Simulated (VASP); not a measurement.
# Bi4Ir (Im-3m) in VASP: single point with PBE

Aim: the single point of Bi4Ir with PBE.

Everything below comes from runs of VASP 6.6.1. Logs are shortened: lines on timing, memory, paths and dates and some standing lists are left out, and cuts for length are marked.

### 1 The cell of the first run

It takes space group Im-3m (No. 229, cubic). The conventional cell has a = 6.757 Å, b = 6.757 Å, c = 6.757 Å, α = 90.00°, β = 90.00°, γ = 90.00°. Bi (site symmetry -3m) has 2 Ir at 2.93 Å and 6 Bi at 3.38 Å within 3.9 Å. Ir (site symmetry m-3m) has 8 Bi at 2.93 Å within 3.9 Å.

### 2 Single point, PBE

POSCAR

```
Bi4Ir
1.0
   -3.3783557352      3.3783557352      3.3783557352
    3.3783557352     -3.3783557352      3.3783557352
    3.3783557352      3.3783557352     -3.3783557352
Bi Ir
4 1
Direct
    0.0000000000      0.0000000000      0.5000000000
    0.0000000000      0.5000000000      0.0000000000
    0.5000000000      0.0000000000      0.0000000000
    0.5000000000      0.5000000000      0.5000000000
    0.0000000000      0.0000000000      0.0000000000
```

INCAR.step1

```
PREC = Accurate
ENCUT = 520
EDIFF = 1E-6
ISMEAR = 0
SIGMA = 0.1
LREAL = F
LASPH = T
NELM = 100
ALGO = Normal
ISIF = 2
LWAVE = F
LCHARG = T
LMAXMIX = 4
GGA = PE
NBANDS = 42
```

KPOINTS.step1

```
regular mesh
0
Gamma
  8 8 8
```

INCAR.step2

```
PREC = Accurate
ENCUT = 520
EDIFF = 1E-6
ISMEAR = -5
SIGMA = 0.1
LREAL = F
LASPH = T
NELM = 100
ALGO = Normal
ISIF = 2
LWAVE = F
LCHARG = F
LMAXMIX = 4
GGA = PE
LORBIT = 11
NBANDS = 42
NEDOS = 2001
ICHARG = 11
```

KPOINTS.step2

```
regular mesh
0
Gamma
  12 12 12
```

Potentials or basis: VASP PAW PBE potentials, release 64 (Bi_d, Ir).

Launch:

```console
$ cat potpaw_PBE.64/Bi_d/POTCAR potpaw_PBE.64/Ir/POTCAR > POTCAR
$ cp INCAR.step1 INCAR
$ cp KPOINTS.step1 KPOINTS
$ mpirun -np 1 vasp_std > vasp.out
$ cp INCAR.step2 INCAR
$ cp KPOINTS.step2 KPOINTS
$ mpirun -np 1 vasp_std > vasp.out
```

OUTCAR:

```text
PREC = Accurate
   ENCUT = 520
   EDIFF = 1E-6
   ISMEAR = -5
   LREAL = F
   LASPH = T
   NELM = 100
   ISIF = 2
   GGA = PE
   LORBIT = 11
   ICHARG = 11

 ion  position               nearest neighbor table
   1  0.000  0.000  0.500-   5 2.93   5 2.93   4 3.38   2 3.38   3 3.38   2 3.38   3 3.38   4 3.38

   2  0.000  0.500  0.000-   5 2.93   5 2.93   4 3.38   1 3.38   3 3.38   1 3.38   4 3.38   3 3.38

   3  0.500  0.000  0.000-   5 2.93   5 2.93   4 3.38   1 3.38   4 3.38   2 3.38   1 3.38   2 3.38

   4  0.500  0.500  0.500-   5 2.93   5 2.93   3 3.38   1 3.38   3 3.38   2 3.38   1 3.38   2 3.38

   5  0.000  0.000  0.000-   1 2.93   2 2.93   3 2.93   4 2.93   1 2.93   2 2.93   3 2.93   4 2.93

  LATTYP: Found a body centered cubic cell.
 ALAT       =     6.7567114704

  Lattice vectors:

 A1 = (  -3.3783557352,   3.3783557352,   3.3783557352)
 A2 = (   3.3783557352,  -3.3783557352,   3.3783557352)
 A3 = (   3.3783557352,   3.3783557352,  -3.3783557352)

Analysis of symmetry for initial positions (statically):
=====================================================================
 Subroutine PRICEL returns:
 Original cell was already a primitive cell.

 Routine SETGRP: Setting up the symmetry group for a
 body centered cubic supercell.

 Subroutine GETGRP returns: Found 48 space group operations
 (whereof 48 operations were pure point group operations)
 out of a pool of 48 trial point group operations.

The static configuration has the point symmetry O_h .

Analysis of symmetry for dynamics (positions and initial velocities):
=====================================================================
 Subroutine PRICEL returns:
 Original cell was already a primitive cell.

 Routine SETGRP: Setting up the symmetry group for a
 body centered cubic supercell.

 Subroutine GETGRP returns: Found 48 space group operations
 (whereof 48 operations were pure point group operations)
 out of a pool of 48 trial point group operations.

The dynamic configuration has the point symmetry O_h .

 Subroutine INISYM returns: Found 48 space group operations
 (whereof 48 operations are pure point group operations),
 and found     1 'primitive' translations

----------------------------------------------------------------------------------------

                                     Primitive cell

  volume of cell :     154.2326

  direct lattice vectors                    reciprocal lattice vectors
    -3.378355735  3.378355735  3.378355735     0.000000000  0.148000992  0.148000992
     3.378355735 -3.378355735  3.378355735     0.148000992  0.000000000  0.148000992
     3.378355735  3.378355735 -3.378355735     0.148000992  0.148000992  0.000000000

  length of vectors
     5.851483779  5.851483779  5.851483779     0.209305010  0.209305010  0.209305010

  position of ions in fractional coordinates (direct lattice)
     0.000000000  0.000000000  0.500000000
     0.000000000  0.500000000  0.000000000
     0.500000000  0.000000000  0.000000000
     0.500000000  0.500000000  0.500000000
     0.000000000  0.000000000  0.000000000

  ion indices of the primitive-cell ions
   primitive index   ion index
                 1           1
                 2           2
                 3           3
                 4           4
                 5           5

----------------------------------------------------------------------------------------

 KPOINTS: regular mesh

Automatic generation of k-mesh.
 Grid dimensions read from file:
 generate k-points for:   12   12   12

 Generating k-lattice:

  Cartesian coordinates                     Fractional coordinates (reciprocal lattice)
     0.000000000  0.012333416  0.012333416     0.083333333  0.000000000  0.000000000
     0.012333416  0.000000000  0.012333416     0.000000000  0.083333333  0.000000000
     0.012333416  0.012333416  0.000000000     0.000000000  0.000000000  0.083333333

  Length of vectors
     0.017442084  0.017442084  0.017442084

  Shift w.r.t. Gamma in fractional coordinates (k-lattice)
     0.000000000  0.000000000  0.000000000

 TETIRR: Found   1910 inequivalent tetrahedra from    10368

 Subroutine IBZKPT returns following result:
 ===========================================

 Found     72 irreducible k-points:

 Following reciprocal coordinates:
            Coordinates               Weight
  0.000000  0.000000  0.000000      1.000000
  0.083333  0.000000  0.000000     12.000000
  0.166667  0.000000  0.000000     12.000000
  0.250000  0.000000  0.000000     12.000000
  0.333333  0.000000  0.000000     12.000000
  0.416667  0.000000  0.000000     12.000000
[... 16 lines left out ...]
  0.333333  0.083333  0.083333     24.000000
  0.416667  0.083333  0.083333     12.000000
 [... further k-points ...]
   k-points           NKPTS =     72   k-points in BZ     NKDIM =     72   number of bands    NBANDS=     42
   number of dos      NEDOS =   2001   number of ions     NIONS =      5
   total plane-waves  NPLWV = 110592
   dimension x,y,z NGX =    48 NGY =   48 NGZ =   48
   dimension x,y,z NGXF=    96 NGYF=   96 NGZF=   96
   ions per type =               4   1
   NGX,Y,Z   is equivalent  to a cutoff of  13.64, 13.64, 13.64 a.u.
   NGXF,Y,Z  is equivalent  to a cutoff of  27.27, 27.27, 27.27 a.u.
 SYSTEM =  unknown system
   PREC   = accura    normal or accurate (medium, high low for compatibility)
   ISTART =      0    job   : 0-new  1-cont  2-samecut
   ICHARG =     11    charge: 1-file 2-atom 10-const
   ISPIN  =      1    spin polarized calculation?
   LNONCOLLINEAR =      F non collinear calculations
   LSORBIT =      F    spin-orbit coupling
   LASPH  =      T    aspherical Exc in radial PAW
   ENCUT  =  520.0 eV  38.22 Ry    6.18 a.u.  10.88 10.88 10.88*2*pi/ulx,y,z
   NELM   =    100;   NELMIN=  2; NELMDL=  0     # of ELM steps
   EDIFF  = 0.1E-05   stopping-criterion for ELM
   LREAL  =      F    real-space projection
[... 7 lines left out ...]
   TEBEG  =    0.0;   TEEND  =   0.0 temperature during run
   PSTRESS=    0.0 pullay stress
   NELECT =      69.0000    total number of electrons
   NUPDOWN=      -1.0000    fix difference up-down
   EMIN   =  10.00;   EMAX   =-10.00  energy-range for DOS
   EFERMI =   0.00;   METHOD = LEGACY
   ISMEAR =    -5;   SIGMA  =   0.10  broadening in eV -4-tet -1-fermi 0-gaus
   EFERMI_NEDOS =   21; number of points for ismear=-14 and -15
   IALGO  =     38    algorithm
   IMIX   =      4    mixing-type and parameters
     AMIX     =   0.40;   BMIX     =  1.00
     AMIX_MAG =   1.60;   BMIX_MAG =  1.00
  volume/ion in A,a.u.               =      30.85       208.16
  Fermi-wavevector in a.u.,A,eV,Ry     =   1.252081  2.366090 21.329952  1.567707
  Thomas-Fermi vector in A             =   2.385998
   LORBIT       =     11    0 simple, 1 ext, 2 COOP (PROOUT), +10 PAW based schemes
   GGA     = PE    functional components
   LHFCALC =     F    Hartree Fock is set to
   AEXX    =    0.0000 exact exchange contribution
   IVDW    =     0    specifies the selected vdW correction
   LEPSILON=     F    determine dielectric tensor
   LRPA    =     F    only Hartree local field effects (RPA)
 non-spin polarized calculation
 Fermi weights with tetrahedron method with Bloechl corrections
  energy-cutoff  :      520.00
  volume of cell :      154.23
 maximum number of plane-waves:      4196
 NGX is ok and might be reduce to    48

 number of electron      68.9999973 magnetization

 Free energy of the ion-electron system (eV)
  ---------------------------------------------------
  ext. energy  EPLUGINS =         0.00000000
  ---------------------------------------------------
  free energy    TOTEN  =       -22.77759256 eV

  energy without entropy =      -22.77759256  energy(sigma->0) =      -22.77759256

 E-fermi :   6.6212     XC(G=0): -10.0087

 val. band max:        6.6640830193   @ k =   0.3333   0.3333   0.0000
 cond. band min:       6.5869080695   @ k =  -0.2500   0.2500   0.0833
 fundamental gap:     -0.0771749498
 Fermi energy:         6.6211945911

 k-point     1 :       0.0000    0.0000    0.0000
  band No.  band energies     occupation
      1     -16.3196      2.00000
      2     -16.3196      2.00000
      3     -16.2274      2.00000
      4     -16.2274      2.00000
      5     -16.2248      2.00000
      6     -16.2172      2.00000
[... 34 lines left out ...]
     41       9.9495      0.00000
     42      11.6917      0.00000

 k-point     2 :       0.0833    0.0000    0.0000
  band No.  band energies     occupation
      1     -16.3178      2.00000
      2     -16.3147      2.00000
      3     -16.2259      2.00000
      4     -16.2254      2.00000
      5     -16.2224      2.00000
      6     -16.2188      2.00000
[... 34 lines left out ...]
     41      10.0782      0.00000
     42      11.6365      0.00000

 k-point     3 :       0.1667    0.0000    0.0000
  band No.  band energies     occupation
      1     -16.3122      2.00000
      2     -16.3004      2.00000
      3     -16.2236      2.00000
      4     -16.2214      2.00000
      5     -16.2201      2.00000
      6     -16.2150      2.00000
[... 34 lines left out ...]
     41      10.4103      0.00000
     42      11.3824      0.00000

 k-point     4 :       0.2500    0.0000    0.0000
  band No.  band energies     occupation
      1     -16.3036      2.00000
      2     -16.2777      2.00000
      3     -16.2311      2.00000
      4     -16.2140      2.00000
      5     -16.2125      2.00000
      6     -16.2030      2.00000
[... 844 lines left out ...]
     41      10.0920      0.00000
     42      11.3244      0.00000

 k-point    23 :       0.3333    0.0833    0.0833
  band No.  band energies     occupation
      1     -16.2667      2.00000
      2     -16.2399      2.00000
      3     -16.2179      2.00000
      4     -16.1883      2.00000
      5     -16.1831      2.00000
      6     -16.1815      2.00000
[... 34 lines left out ...]
     41      10.3826      0.00000
     42      11.5057      0.00000

 k-point    24 :       0.4167    0.0833    0.0833
  band No.  band energies     occupation
      1     -16.2535      2.00000
      2     -16.2529      2.00000
      3     -16.1963      2.00000
      4     -16.1952      2.00000
      5     -16.1810      2.00000
      6     -16.1731      2.00000
[... 34 lines left out ...]
     41      10.4746      0.00000
     42      11.9117      0.00000

 [... further k-points ...]
[... 5 lines left out ...]
  --------------------------------------------------------------------------------------
  -------------------------------------------------------------------------------------
  Total       -0.2934603     -0.2934603     -0.2934603     -0.0000000     -0.0000000      0.0000000
  in kB       -3.0484832     -3.0484832     -3.0484832     -0.0000000     -0.0000000      0.0000000
  external PRESSURE =      -3.0484832 kB  Pullay stress =       0.0000000 kB

 VOLUME and BASIS-vectors are now :
 -----------------------------------------------------------------------------
  energy-cutoff  :      520.00
  volume of cell :      154.23
      direct lattice vectors                 reciprocal lattice vectors
    -3.378355735  3.378355735  3.378355735     0.000000000  0.148000992  0.148000992
     3.378355735 -3.378355735  3.378355735     0.148000992  0.000000000  0.148000992
     3.378355735  3.378355735 -3.378355735     0.148000992  0.148000992  0.000000000

 POSITION                                       TOTAL-FORCE (eV/Angst)
 -----------------------------------------------------------------------------------
      1.68918      1.68918     -1.68918         0.000000     -0.000000      0.000000
      1.68918     -1.68918      1.68918        -0.000000     -0.000000     -0.000000
     -1.68918      1.68918      1.68918         0.000000      0.000000     -0.000000
      1.68918      1.68918      1.68918        -0.000000      0.000000     -0.000000
      0.00000      0.00000      0.00000        -0.000000      0.000000     -0.000000
 -----------------------------------------------------------------------------------
    total drift:                                0.000000      0.000000     -0.000000

  FREE ENERGIE OF THE ION-ELECTRON SYSTEM (eV)
  ---------------------------------------------------
  free  energy   TOTEN  =       -22.7775925638 eV

  energy  without entropy=      -22.7775925638  energy(sigma->0) =      -22.77759256

 total charge

# of ion       s       p       d       tot
------------------------------------------
    1        1.542   1.276   9.931  12.749
    2        1.542   1.276   9.931  12.749
    3        1.542   1.276   9.931  12.749
    4        1.542   1.276   9.931  12.749
    5        0.569   0.326   7.280   8.174
--------------------------------------------------
tot          6.735   5.431  47.005  59.171
```

It took 7.2 min on 1 thread of AMD EPYC 7R13 (Zen 3), shared host; peak memory 0.53 GiB.

Results:

```
Valence electrons inside the program's atomic spheres : Bi 12.75; Ir 8.17
```

Caveat: spin-orbit coupling is left out, which moves the levels of the heavy elements.
